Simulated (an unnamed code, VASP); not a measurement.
# ZrAs (P6_3/mmc) in two plane-wave programs, part 2 of 2

Aim: how closely do two programs agree when they are given the same cell, functional and k mesh? The cell is taken from a series of runs on this material, whose earlier steps may have relaxed, scaled, displaced or heated it; both programs get it as it stands.

VASP 6.6.1 and the unnamed code.

So far: Set-up; the unnamed code: relaxation of cell and atoms, PBE; VASP: relaxation of cell and atoms, PBE.

**3. VASP: relaxation of cell and atoms, PBE (continued)**

Level of this step: PBE; plane waves and PAW (Zr_sv, As) (VASP).

Numbers of over 12 decimals in the logs are rounded to 6 here.

Parts of OUTCAR (step 3):

```text
ion  position               nearest neighbor table
   1  0.333  0.667  0.117-   5 2.67   5 2.67   5 2.67   8 2.80   8 2.80   8 2.80   4 3.44   3 3.73
                             3 3.73   3 3.73
   2  0.667  0.333  0.617-   6 2.67   6 2.67   6 2.67   7 2.80   7 2.80   7 2.80   3 3.44   4 3.73
                             4 3.73   4 3.73
   3  0.667  0.333  0.883-   5 2.67   5 2.67   5 2.67   7 2.80   7 2.80   7 2.80   2 3.44   1 3.73
                             1 3.73   1 3.73
   4  0.333  0.667  0.383-   6 2.67   6 2.67   6 2.67   8 2.80   8 2.80   8 2.80   1 3.44   2 3.73
                             2 3.73   2 3.73
   5  0.000  0.000  0.000-   1 2.67   3 2.67   1 2.67   3 2.67   3 2.67   1 2.67
   6  0.000  0.000  0.500-   2 2.67   2 2.67   4 2.67   4 2.67   2 2.67   4 2.67
   7  0.333  0.667  0.750-   2 2.80   3 2.80   2 2.80   3 2.80   2 2.80   3 2.80
   8  0.667  0.333  0.250-   4 2.80   1 2.80   4 2.80   1 2.80   4 2.80   1 2.80

  LATTYP: Found a hexagonal cell.
 ALAT       =     3.8328710000
 C/A-ratio  =     3.3644255181

 Subroutine GETGRP returns: Found 24 space group operations
 (whereof 12 operations were pure point group operations)

The static configuration has the point symmetry D_3d.
 The point group associated with its full space group is D_6h.

 Found     38 irreducible k-points:

   k-points           NKPTS =     38   k-points in BZ     NKDIM =     38   number of bands    NBANDS=     42

   dimension x,y,z NGX =    28 NGY =   28 NGZ =   96
   dimension x,y,z NGXF=    56 NGYF=   56 NGZF=  192

   ENCUT  =  500.0 eV  36.75 Ry    6.06 a.u.   6.99  6.99 23.51*2*pi/ulx,y,z

   NELECT =      68.0000    total number of electrons

 k-points in reciprocal lattice and weights: Automatic mesh
   0.00000000  0.00000000  0.00000000       0.002
   0.08333333 -0.00000000  0.00000000       0.014
   0.16666667  0.00000000  0.00000000       0.014
   0.25000000  0.00000000  0.00000000       0.014
   0.33333333 -0.00000000  0.00000000       0.014
   0.41666667 -0.00000000  0.00000000       0.014
   0.50000000  0.00000000  0.00000000       0.007
   0.08333333  0.08333333  0.00000000       0.014
   0.16666667  0.08333333  0.00000000       0.028
[...]
0.33333333  0.25000000  0.33333333       0.056
   0.33333333  0.33333333  0.33333333       0.009

 average (electrostatic) potential at core
       1 -76.1293       2 -76.1292       3 -76.1293       4 -76.1292       5 -46.4419
       6 -46.4419       7 -46.1696       8 -46.1696

 E-fermi :   8.3050

 k-point     1 :       0.0000    0.0000    0.0000
  band No.  band energies     occupation
    ...
     31       7.9446      1.99852
     32       8.0403      1.99002
     33       8.0403      1.99002
     34       8.1482      1.91670
     35       8.1482      1.91669
     36       8.3836      0.34397
     37       8.3836      0.34394
     38       8.9935      0.00000
     39       8.9935      0.00000
     40       9.1095      0.00000
    ...

 k-point     2 :       0.0833   -0.0000    0.0000
  band No.  band energies     occupation
    ...
     31       7.2022      2.00000
     32       7.4911      2.00000
     33       7.5384      2.00000
     34       8.2515      1.48980
     35       8.3179      0.87237
     36       8.6447      0.00224
     37       8.8061      0.00009
     38       8.9427      0.00001
     39       9.1753      0.00000
     40       9.3831      0.00000
    ...

 k-point     3 :       0.1667    0.0000    0.0000
  band No.  band energies     occupation
    ...
     30       6.2312      2.00000
     31       6.4363      2.00000
     32       7.0770      2.00000
     33       7.2920      2.00000
     34       8.0069      1.99487
     35       8.5512      0.01446
     36       8.6463      0.00217
     37       8.9085      0.00001
     38       8.9724      0.00000
     39       9.2493      0.00000
    ...

  Total       -0.0069966     -0.0069966      0.0012726      0.0000000      0.0000000      0.0000000
  in kB       -0.0679798     -0.0679798      0.0123644      0.0000000      0.0000000      0.0000000
  external PRESSURE =      -0.0411984 kB  Pullay stress =       0.0000000 kB

  energy-cutoff  :      500.00
  volume of cell :      164.90
      direct lattice vectors                 reciprocal lattice vectors
     3.833693121 -0.000000000 -0.000000000     0.260845083  0.150599002  0.000000000
    -1.916847061  3.320075978 -0.000000000     0.000000000  0.301197926  0.000000000
    -0.000000000 -0.000000000 12.955514901     0.000000000  0.000000000  0.077187206

 POSITION                                       TOTAL-FORCE (eV/Angst)
 -----------------------------------------------------------------------------------
      0.00000      2.21338      1.50792        -0.000000     -0.000000      0.003140
      1.91685      1.10669      7.98568        -0.000000     -0.000000      0.003140
      1.91685      1.10669     11.44760         0.000000      0.000000     -0.003140
      0.00000      2.21338      4.96984         0.000000     -0.000000     -0.003140
      0.00000     -0.00000      0.00000         0.000000      0.000000      0.000000
     -0.00000     -0.00000      6.47776         0.000000      0.000000      0.000000
      0.00000      2.21338      9.71664        -0.000000      0.000000      0.000000
      1.91685      1.10669      3.23888         0.000000      0.000000      0.000000
 -----------------------------------------------------------------------------------
    total drift:                               -0.002844      0.000412     -0.001072

  FREE ENERGIE OF THE ION-ELECTRON SYSTEM (eV)
  ---------------------------------------------------
  free  energy   TOTEN  =       -62.0819051539 eV

  energy  without entropy=      -62.0580766755  energy(sigma->0) =      -62.06999091

 reached required accuracy - stopping structural energy minimisation

 total charge
# of ion       s       p       d       tot
------------------------------------------
    1        2.145   5.980   1.640   9.765
    2        2.145   5.980   1.640   9.765
    3        2.145   5.980   1.640   9.765
    4        2.145   5.980   1.640   9.765
    5        1.202   1.696   0.059   2.957
    6        1.202   1.696   0.059   2.957
    7        1.200   1.612   0.035   2.847
    8        1.200   1.612   0.035   2.847
--------------------------------------------------
tot         13.385  30.535   6.748  50.667

[... 3 further parts left out ...]
```

CONTCAR:

```
ZrAs
   1.00000000000000
     3.8336931209217768   -0.0000000001207763   -0.0000000000000000
    -1.9168470606727304    3.3200759778816997   -0.0000000000000000
    -0.0000000000000000   -0.0000000000000000   12.9555149010403543
  Zr              As
     4     4
Direct
     0.3333333701000001    0.6666665662000000    0.1163921196138340
     0.6666668908000020    0.3333334338000000    0.6163921584138373
     0.6666668908000020    0.3333334338000000    0.8836078803861659
     0.3333333701000001    0.6666665662000000    0.3836078415861627
     0.0000000000000000    0.0000000000000000    0.0000000000000000
     0.0000000000000000    0.0000000000000000    0.5000000388000032
     0.3333333701000001    0.6666665662000000    0.7500000193999981
     0.6666668908000020    0.3333334338000000    0.2499999806000019
```

**4. Side by side**

Known differences besides the potentials themselves: the data sets hold 108 valence electrons in the unnamed code (on its default PAW (the set named soft_2) files) and 68 in VASP; the cutoff is 420 eV in the unnamed code and 500 eV in VASP; the unnamed code adds a Pulay correction to the stress that steers its cell, VASP none. Total energies have different zeros and are not compared.

Both answers:

```
                                         quantity  unnamed   VASP  difference
                                      volume (Å³)  164.56  164.90     -0.21 %
edge a after relaxation, in the typed setting (Å)   3.831   3.834     -0.07 %
edge c after relaxation, in the typed setting (Å)  12.948  12.956     -0.06 %
```

**5. Summary of results**

```json
{
 "difference in volume (relaxation of cell and atoms, PBE)": "-0.21 %"
}
```

The difference in volume is -0.21 % (relaxation of cell and atoms, PBE), within the 1.2 % picked in this series as the mark of a large difference, as far as the stopping tolerances let one tell. The data sets hold unlike numbers of valence electrons (108 in the unnamed code and 68 in VASP), so part of the differences may come from the potentials. How closely two codes agree says nothing of how well the functional describes the real material.

What the underlying runs cost (cell relaxation, PBE, ZrAs, 8 atoms, k-mesh 12×12×3), on shared hosts:

| program | cutoff | hardware | wall time |
| --- | --- | --- | --- |
| VASP | 500 eV | 2 MPI ranks of Intel Xeon Platinum 8375C at 2.90GHz (Ice Lake) | not given |
| unnamed code | 420 eV | 1 thread of AMD EPYC 9R45 (Zen 5) | 29 s |

[Lines on the potential files, build, host, timing and source positions are cut from VASP's logs without a mark.]

[Logs are printed without paths, hosts, clocks, repeated set-up lines and the standing remarks that a program may print on its own settings, such as how far it seeks lower states.]

[Hosts, paths, dates, database ids (printed as entryN), source tags and the programs' standing remarks are cut or masked in the printed files.]

[VASP runs that did not converge can be left out without a line of their own.]
